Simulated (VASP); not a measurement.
# W17S35Br (a cell with a defect) in VASP: further runs

W17S35Br (a cell with a defect) is run at these levels: PBE; tasks: single point.

Everything below comes from runs of VASP 6.6.1. Logs are shortened: lines on timing, memory, paths and dates and some standing lists are left out, and cuts for length are marked.

**1. The cell of the first run**

The cell holds a defect, 53 atoms: a = 9.381 Å, b = 9.381 Å, c = 12.165 Å, α = 90.00°, β = 90.00°, γ = 120.00°.

**2. Single point, PBE**

INCAR reads:

```
ALGO     = Normal         # electronic algorithm
EDIFF    = 1E-6           # SCF threshold, eV
ENCUT    = 400            # plane-wave cutoff, eV
GGA      = PE             # functional
GGA_COMPAT= F            
ISIF     = 2              # what is computed and relaxed
ISMEAR   = 0              # smearing method
LASPH    = T              # aspherical terms in the spheres
LCHARG   = T              # write CHGCAR
LELF     = T              # ELF
LREAL    = Auto         
LVHAR    = T            
LWAVE    = F              # write WAVECAR
NBANDS   = 260            # bands
NELECT   = 458.0        
NELM     = 120            # most SCF steps
PREC     = Accurate       # precision mode
SIGMA    = 0.01           # smearing width, eV
```

KPOINTS reads:

```
Automatic mesh
0
Gamma
  1 1 1
  0.25 0.25 0.25
```

POSCAR reads:

```
W17S35Br
1.0
    9.3812494643     -0.0000000850      0.0000000000
   -4.6906246585      8.1244003979      0.0000000000
    0.0000000000      0.0000000000     12.1647637133
W S Br
17 35 1
Direct
    0.1111111083      0.2222222200      0.2500000000
    0.2222222183      0.1111111100      0.7500000000
    0.1111111133      0.5555555600      0.2500000000
    0.2222222183      0.4444444400      0.7500000000
    0.1111111133      0.8888888900      0.2500000000
    0.2222222233      0.7777777800      0.7500000000
    0.4444444433      0.2222222200      0.2500000000
    0.5555555583      0.1111111100      0.7500000000
    0.4444444433      0.5555555600      0.2500000000
    0.4444444433      0.8888888900      0.2500000000
    0.5555555583      0.7777777800      0.7500000000
    0.7777777783      0.2222222200      0.2500000000
    0.8888888883      0.1111111100      0.7500000000
    0.7777777833      0.5555555600      0.2500000000
    0.8888888883      0.4444444400      0.7500000000
    0.7777777783      0.8888888900      0.2500000000
    0.8888888883      0.7777777800      0.7500000000
    0.1111111083      0.2222222200      0.6215924400
    0.2222222183      0.1111111100      0.1215924400
    0.1111111083      0.2222222200      0.8784075600
    0.2222222183      0.1111111100      0.3784075600
    0.1111111133      0.5555555600      0.6215924400
    0.2222222183      0.4444444400      0.1215924400
    0.1111111133      0.5555555600      0.8784075600
    0.2222222183      0.4444444400      0.3784075600
    0.1111111133      0.8888888900      0.6215924400
    0.2222222233      0.7777777800      0.1215924400
    0.1111111133      0.8888888900      0.8784075600
    0.2222222233      0.7777777800      0.3784075600
    0.5555555583      0.1111111100      0.1215924400
    0.4444444433      0.2222222200      0.8784075600
    0.5555555583      0.1111111100      0.3784075600
    0.4444444433      0.5555555600      0.6215924400
    0.5555555533      0.4444444400      0.1215924400
    0.4444444433      0.5555555600      0.8784075600
    0.5555555533      0.4444444400      0.3784075600
    0.4444444433      0.8888888900      0.6215924400
    0.5555555583      0.7777777800      0.1215924400
    0.4444444433      0.8888888900      0.8784075600
    0.5555555583      0.7777777800      0.3784075600
    0.7777777783      0.2222222200      0.6215924400
    0.8888888883      0.1111111100      0.1215924400
    0.7777777783      0.2222222200      0.8784075600
    0.8888888883      0.1111111100      0.3784075600
    0.7777777833      0.5555555600      0.6215924400
    0.8888888883      0.4444444400      0.1215924400
    0.7777777833      0.5555555600      0.8784075600
    0.8888888883      0.4444444400      0.3784075600
    0.7777777783      0.8888888900      0.6215924400
    0.8888888883      0.7777777800      0.1215924400
    0.7777777783      0.8888888900      0.8784075600
    0.8888888883      0.7777777800      0.3784075600
    0.4444444433      0.2222222200      0.6215924400
```

Potentials or basis: VASP PAW PBE potentials, release 64 (W_sv, S, Br).

On the command line:

```sh
cat potpaw_PBE.64/W_sv/POTCAR potpaw_PBE.64/S/POTCAR potpaw_PBE.64/Br/POTCAR > POTCAR
mpirun -np 1 vasp_std > vasp.out
```

OUTCAR:

```text
EDIFF = 1E-6
   ENCUT = 400
   GGA = PE
   ISIF = 2
   ISMEAR = 0
   LASPH = T
   LREAL = Auto
   NELECT = 458.0
   NELM = 120
   PREC = Accurate

 ion  position               nearest neighbor table
   1  0.111  0.222  0.250-  19 2.39  21 2.39  42 2.39  44 2.39  23 2.39  25 2.39  12 3.13  16 3.13
                             5 3.13   7 3.13   3 3.13   9 3.13
   2  0.222  0.111  0.750-  18 2.39  20 2.39  26 2.39  28 2.39  31 2.39  53 2.39  13 3.13   4 3.13
                            17 3.13   6 3.13   8 3.13
   3  0.111  0.556  0.250-  27 2.39  29 2.39  23 2.39  25 2.39  46 2.39  48 2.39  14 3.13   9 3.13
                             5 3.13  10 3.13   1 3.13  12 3.13
   4  0.222  0.444  0.750-  18 2.39  20 2.39  22 2.39  24 2.39  33 2.39  35 2.39  15 3.13   2 3.13
                            13 3.13   6 3.13  11 3.13
   5  0.111  0.889  0.250-  27 2.39  29 2.39  19 2.39  21 2.39  50 2.39  52 2.39  10 3.13   3 3.13
                            14 3.13   7 3.13   1 3.13  16 3.13
   6  0.222  0.778  0.750-  26 2.39  28 2.39  37 2.39  39 2.39  22 2.39  24 2.39   2 3.13   8 3.13
                            11 3.13  17 3.13   4 3.13  15 3.13
   7  0.444  0.222  0.250-  34 2.39  36 2.39  30 2.39  32 2.39  19 2.39  21 2.39  10 3.13   5 3.13
                             1 3.13  12 3.13   9 3.13  14 3.13
   8  0.556  0.111  0.750-  41 2.39  43 2.39  37 2.39  39 2.39  31 2.39  53 2.39  13 3.13  11 3.13
                            15 3.13   6 3.13   2 3.13
   9  0.444  0.556  0.250-  38 2.39  40 2.39  23 2.39  25 2.39  34 2.39  36 2.39   3 3.13  10 3.13
[... 39 lines left out ...]
  40  0.556  0.778  0.378-  16 2.39   9 2.39  10 2.39
  41  0.778  0.222  0.622-  13 2.39   8 2.39  15 2.39
  42  0.889  0.111  0.122-  12 2.39   1 2.39  16 2.39
  43  0.778  0.222  0.878-  13 2.39   8 2.39  15 2.39
  44  0.889  0.111  0.378-  12 2.39   1 2.39  16 2.39
  45  0.778  0.556  0.622-  17 2.39  15 2.39
  46  0.889  0.444  0.122-  12 2.39  14 2.39   3 2.39
  47  0.778  0.556  0.878-  17 2.39  15 2.39
  48  0.889  0.444  0.378-  12 2.39  14 2.39   3 2.39
  49  0.778  0.889  0.622-  17 2.39  11 2.39  13 2.39
  50  0.889  0.778  0.122-  16 2.39  14 2.39   5 2.39
  51  0.778  0.889  0.878-  17 2.39  11 2.39  13 2.39
  52  0.889  0.778  0.378-  16 2.39  14 2.39   5 2.39
  53  0.444  0.222  0.622-   8 2.39   2 2.39

  LATTYP: Found a hexagonal cell.
 ALAT       =     9.3812494643
 C/A-ratio  =     1.2967103966

  Lattice vectors:

 A1 = (   9.3812494643,  -0.0000000850,   0.0000000000)
 A2 = (  -4.6906246585,   8.1244003979,   0.0000000000)
 A3 = (   0.0000000000,   0.0000000000,  12.1647637133)

Analysis of symmetry for initial positions (statically):
=====================================================================
 Subroutine PRICEL returns:
 Original cell was already a primitive cell.

 Routine SETGRP: Setting up the symmetry group for a
 hexagonal supercell.

 Subroutine GETGRP returns: Found  2 space group operations
 (whereof  1 operations were pure point group operations)
 out of a pool of 24 trial point group operations.

The static configuration has the point symmetry C_1 .
 The point group associated with its full space group is C_1h.

Analysis of symmetry for dynamics (positions and initial velocities):
=====================================================================
 Subroutine PRICEL returns:
 Original cell was already a primitive cell.

 Routine SETGRP: Setting up the symmetry group for a
 hexagonal supercell.

 Subroutine GETGRP returns: Found  2 space group operations
 (whereof  1 operations were pure point group operations)
 out of a pool of 24 trial point group operations.

The dynamic configuration has the point symmetry C_1 .
 The point group associated with its full space group is C_1h.

 Subroutine INISYM returns: Found  2 space group operations
 (whereof  1 operations are pure point group operations),
 and found     1 'primitive' translations

----------------------------------------------------------------------------------------

                                     Primitive cell

  volume of cell :     927.1621

  direct lattice vectors                    reciprocal lattice vectors
     9.381249464 -0.000000085  0.000000000     0.106595610  0.061543003  0.000000000
    -4.690624658  8.124400398  0.000000000     0.000000001  0.123086007  0.000000000
     0.000000000  0.000000000 12.164763713     0.000000000  0.000000000  0.082204638

[... 123 lines left out ...]

  Cartesian coordinates                     Fractional coordinates (reciprocal lattice)
     0.106595610  0.061543003  0.000000000     1.000000000 -0.000000000  0.000000000
     0.000000001  0.123086007  0.000000000     0.000000000  1.000000000  0.000000000
     0.000000000  0.000000000  0.082204638     0.000000000  0.000000000  1.000000000

  Length of vectors
     0.123086007  0.123086007  0.082204638

  Shift w.r.t. Gamma in fractional coordinates (k-lattice)
     0.250000000  0.250000000  0.250000000

 Subroutine IBZKPT returns following result:
 ===========================================

 Found      3 irreducible k-points:

 Following reciprocal coordinates:
            Coordinates               Weight
  0.250000  0.250000  0.250000      4.000000
  0.500000  0.250000  0.250000      4.000000
 -0.250000 -0.250000  0.250000      4.000000
   k-points           NKPTS =      3   k-points in BZ     NKDIM =      3   number of bands    NBANDS=    260
   number of dos      NEDOS =    301   number of ions     NIONS =     53
   total plane-waves  NPLWV = 327680
   dimension x,y,z NGX =    64 NGY =   64 NGZ =   80
   dimension x,y,z NGXF=   128 NGYF=  128 NGZF=  160
   ions per type =              17  35   1
   NGX,Y,Z   is equivalent  to a cutoff of  11.34, 11.34, 10.93 a.u.
   NGXF,Y,Z  is equivalent  to a cutoff of  22.68, 22.68, 21.87 a.u.
 SYSTEM =  unknown system
   PREC   = accura    normal or accurate (medium, high low for compatibility)
   ISTART =      0    job   : 0-new  1-cont  2-samecut
   ICHARG =      2    charge: 1-file 2-atom 10-const
   ISPIN  =      1    spin polarized calculation?
   LNONCOLLINEAR =      F non collinear calculations
   LSORBIT =      F    spin-orbit coupling
   LASPH  =      T    aspherical Exc in radial PAW
   ENCUT  =  400.0 eV  29.40 Ry    5.42 a.u.  15.30 15.30 19.84*2*pi/ulx,y,z
   NELM   =    120;   NELMIN=  2; NELMDL= -5     # of ELM steps
   EDIFF  = 0.1E-05   stopping-criterion for ELM
   LREAL  =      T    real-space projection
   EDIFFG = 0.1E-04   stopping-criterion for IOM
   NSW    =      0    number of steps for IOM
[... 5 lines left out ...]
   TEBEG  =    0.0;   TEEND  =   0.0 temperature during run
   PSTRESS=    0.0 pullay stress
   NELECT =     458.0000    total number of electrons
   NUPDOWN=      -1.0000    fix difference up-down
   EMIN   =  10.00;   EMAX   =-10.00  energy-range for DOS
   EFERMI =   0.00;   METHOD = LEGACY
   ISMEAR =     0;   SIGMA  =   0.01  broadening in eV -4-tet -1-fermi 0-gaus
   EFERMI_NEDOS =   21; number of points for ismear=-14 and -15
   IALGO  =     38    algorithm
   IMIX   =      4    mixing-type and parameters
     AMIX     =   0.40;   BMIX     =  1.00
     AMIX_MAG =   1.60;   BMIX_MAG =  1.00
  volume/ion in A,a.u.               =      17.49       118.05
  Fermi-wavevector in a.u.,A,eV,Ry     =   1.294131  2.445552 22.786683  1.674774
  Thomas-Fermi vector in A             =   2.425733
   LORBIT       =      0    0 simple, 1 ext, 2 COOP (PROOUT), +10 PAW based schemes
   GGA     = PE    functional components
   LHFCALC =     F    Hartree Fock is set to
   AEXX    =    0.0000 exact exchange contribution
   IVDW    =     0    specifies the selected vdW correction
   LEPSILON=     F    determine dielectric tensor
   LRPA    =     F    only Hartree local field effects (RPA)
 non-spin polarized calculation
 Gauss-broadening in eV      SIGMA  =   0.01
  energy-cutoff  :      400.00
  volume of cell :      927.16
 maximum number of plane-waves:     16845
 NGX is ok and might be reduce to    64
   NGX = 31   NGY = 31   NGZ = 39

 number of electron     457.9999915 magnetization

 Free energy of the ion-electron system (eV)
  ---------------------------------------------------
  ext. energy  EPLUGINS =         0.00000000
  ---------------------------------------------------
  free energy    TOTEN  =      -378.32384044 eV

  energy without entropy =     -378.32384044  energy(sigma->0) =     -378.32384044

 E-fermi :   8.2350     XC(G=0): -11.0698

 val. band max:        8.1451654622   @ k =   0.5000   0.2500   0.2500
 cond. band min:       8.3613526110   @ k =   0.5000   0.2500   0.2500
 fundamental gap:      0.2161871488
 Fermi energy:         8.2349845411

 k-point     1 :       0.2500    0.2500    0.2500
  band No.  band energies     occupation
      1     -67.4766      2.00000
      2     -67.4712      2.00000
      3     -67.4672      2.00000
      4     -67.4628      2.00000
      5     -67.4589      2.00000
      6     -67.4573      2.00000
[... 721 lines left out ...]
    240       9.3206      0.00000
    241       9.3563      0.00000
 [bands above 241 left out]

------------------------ aborting loop because EDIFF is reached ----------------------------------------

  FORCE on cell =-STRESS in cart. coord.  units (eV):
  Direction    XX          YY          ZZ          XY          YZ          ZX
  --------------------------------------------------------------------------------------
  -------------------------------------------------------------------------------------
  Total       91.6356591     85.6630385     83.9667842     -0.0000001     -2.2409520     -0.0000000
  in kB      158.3504900    148.0295361    145.0983334     -0.0000001     -3.8724645     -0.0000000
  external PRESSURE =     150.4927865 kB  Pullay stress =       0.0000000 kB

 VOLUME and BASIS-vectors are now :
 -----------------------------------------------------------------------------
  energy-cutoff  :      400.00
  volume of cell :      927.16
      direct lattice vectors                 reciprocal lattice vectors
     9.381249464 -0.000000085  0.000000000     0.106595610  0.061543003  0.000000000
    -4.690624658  8.124400398  0.000000000     0.000000001  0.123086007  0.000000000
     0.000000000  0.000000000 12.164763713     0.000000000  0.000000000  0.082204638

 POSITION                                       TOTAL-FORCE (eV/Angst)
 -----------------------------------------------------------------------------------
      0.00000      1.80542      3.04119        -0.009725      0.012654      0.035328
      1.56354      0.90271      9.12357        -0.973548     -0.915757      1.787567
     -1.56354      4.51356      3.04119        -0.000000     -0.085705      0.017283
      0.00000      3.61084      9.12357         0.366320      0.756334      0.044270
     -3.12708      7.22169      3.04119        -0.058047      0.023024      0.013655
     -1.56354      6.31898      9.12357         0.000000      0.057896      0.028845
[... 45 lines left out ...]
      4.69062      6.31898      4.60324         0.018597     -0.049520      0.754258
      3.12708      1.80542      7.56153         0.000000      1.539724     -2.647283
 -----------------------------------------------------------------------------------
    total drift:                                0.000012      0.002413     -0.002093

  FREE ENERGIE OF THE ION-ELECTRON SYSTEM (eV)
  ---------------------------------------------------
  free  energy   TOTEN  =      -378.3238404413 eV

  energy  without entropy=     -378.3238404413  energy(sigma->0) =     -378.32384044
```

It took 36 min on 1 thread of Intel Xeon 8259CL, shared host; peak memory 0.87 GiB.

What came out:

```yaml
Free_energy: -378.3238 eV
Largest_force: 3.062 eV/Å
```

Forces in eV/Å, atoms in the order of the input:
```
W   -0.010  0.013  0.035
W   -0.974 -0.916  1.788
W    0.000 -0.086  0.017
W    0.366  0.756  0.044
W   -0.058  0.023  0.014
W    0.000  0.058  0.029
W    0.000 -0.035 -0.034
W    0.974 -0.916  1.788
W   -0.047  0.031  0.007
W    0.058  0.023  0.014
W   -0.635 -0.739  0.002
W    0.010  0.013  0.035
W    0.000 -0.042 -0.066
W    0.047  0.031  0.007
W   -0.366  0.756  0.044
W    0.000  0.004  0.014
W    0.635 -0.739  0.002
S   -0.002  0.075 -0.568
S    0.054  0.004 -0.744
S    0.205  0.015  0.507
S   -0.024 -0.018  0.641
S    0.000 -0.117 -0.488
S    0.034  0.044 -0.757
S    0.000 -0.083  0.432
S    0.027  0.040  0.743
S   -0.113 -0.084 -0.482
S    0.000  0.000 -0.773
S   -0.048  0.089  0.404
S    0.000 -0.008  0.756
S   -0.054  0.004 -0.744
S    0.000 -0.182 -0.362
S    0.024 -0.018  0.641
S   -0.276  0.200  0.328
S    0.000  0.000 -0.714
S   -0.232  0.198 -0.342
S    0.000  0.051  0.664
S    0.113 -0.084 -0.482
S   -0.022 -0.051 -0.759
S    0.048  0.089  0.404
S   -0.019 -0.050  0.754
S    0.002  0.075 -0.568
S    0.000  0.000 -0.696
S   -0.205  0.015  0.507
S    0.000  0.000  0.684
S    0.276  0.200  0.328
S   -0.034  0.044 -0.757
S    0.232  0.198 -0.342
S   -0.027  0.040  0.743
S    0.000 -0.170 -0.558
S    0.022 -0.051 -0.759
S    0.000 -0.186  0.516
S    0.019 -0.050  0.754
Br   0.000  1.540 -2.647
```

Caveat: the k points lie up to 0.77 Å⁻¹ apart; the cell carries a net charge on a neutralising background, which shifts energy and pressure; the cell is charged against a uniform background, so pressure and absolute levels hang on convention; spin-orbit coupling is left out, which moves the levels of the heavy elements.

(Continued in part 2 of 2.)
